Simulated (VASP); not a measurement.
Set up this calculation in VASP 6.6.1, as the native input.

- Task: single point
- Functional: vdW-DF-cx
- Potentials or basis: VASP PAW PBE potentials, release 64 (Tm_3, Sb), 4f in core
- Cutoff: 600 eV
- k mesh: 8 × 8 × 8
- Occupations: fermi-dirac, width 0.02 eV
- Spin: collinear spin, antiferromagnetic start
- Starting moments: [2.0, -2.0, 0.0, 0.0] μB
- Supercell matrix: [1, 0, 0, 0, 1, 0, 0, 0, 2]
- Further INCAR settings: ALGO = Normal; EDIFF = 1e-06

The structure of TmSb lies in POSCAR:

```
TmSb
1.0
    0.0000000000      3.0527000000      3.0527000000
    3.0527000000      0.0000000000      3.0527000000
    6.1054000000      6.1054000000      0.0000000000
Tm Sb
2 2
Cartesian
    3.0527000000      3.0527000000      3.0527000000
    6.1054000000      6.1054000000      3.0527000000
    0.0000000000      0.0000000000      0.0000000000
    3.0527000000      3.0527000000      0.0000000000
```

These files were run (other wordings do the same):

INCAR

```
SYSTEM = TmSb
PREC = Accurate ; ENCUT = 600
EDIFF = 1E-6 ; ISMEAR = -1
SIGMA = 0.02 ; LREAL = .FALSE.
LASPH = .TRUE. ; NELM = 120
ALGO = Normal ; ISIF = 2
LWAVE = .FALSE. ; LCHARG = .TRUE.
ISPIN = 2 ; MAGMOM = 2 -2 0 0
LORBIT = 11 ; LMAXMIX = 6
GGA = CX ; LUSE_VDW = .TRUE.
AGGAC = 0.0 ; LELF = .TRUE.
LVHAR = .TRUE.
```

KPOINTS

```
regular mesh
0
G
  8 8 8
  0 0 0
```

Potentials or basis: VASP PAW PBE potentials, release 64 (Tm_3, Sb), 4f in core.

Command:

```sh
$ cat potpaw_PBE.64/Tm_3/POTCAR potpaw_PBE.64/Sb/POTCAR > POTCAR
$ mpirun -np 1 vasp_std > vasp.out
```

It gave:

```
Pressure                                              : -1.4 GPa
Band gap on the k mesh                                : none (metal or under the smearing width)
Net moment                                            : 0.00 μB per cell
Valence electrons inside the program's atomic spheres : Tm 8.13; Sb 2.59
```

Caveat: the magnetic or orbital state may not be the lowest; the PAW data sets were made with another functional, which shifts forces and pressure a little; spin-orbit coupling is left out, which moves the levels of the heavy elements; the 4f electrons are frozen in the core as for a trivalent ion, so they carry no moment and show no levels.

Run time: 8.6 min on 1 thread of Intel(R) Xeon(R) Platinum 8488C (Sapphire Rapids), with other jobs on the host, peak memory 0.99 GiB.
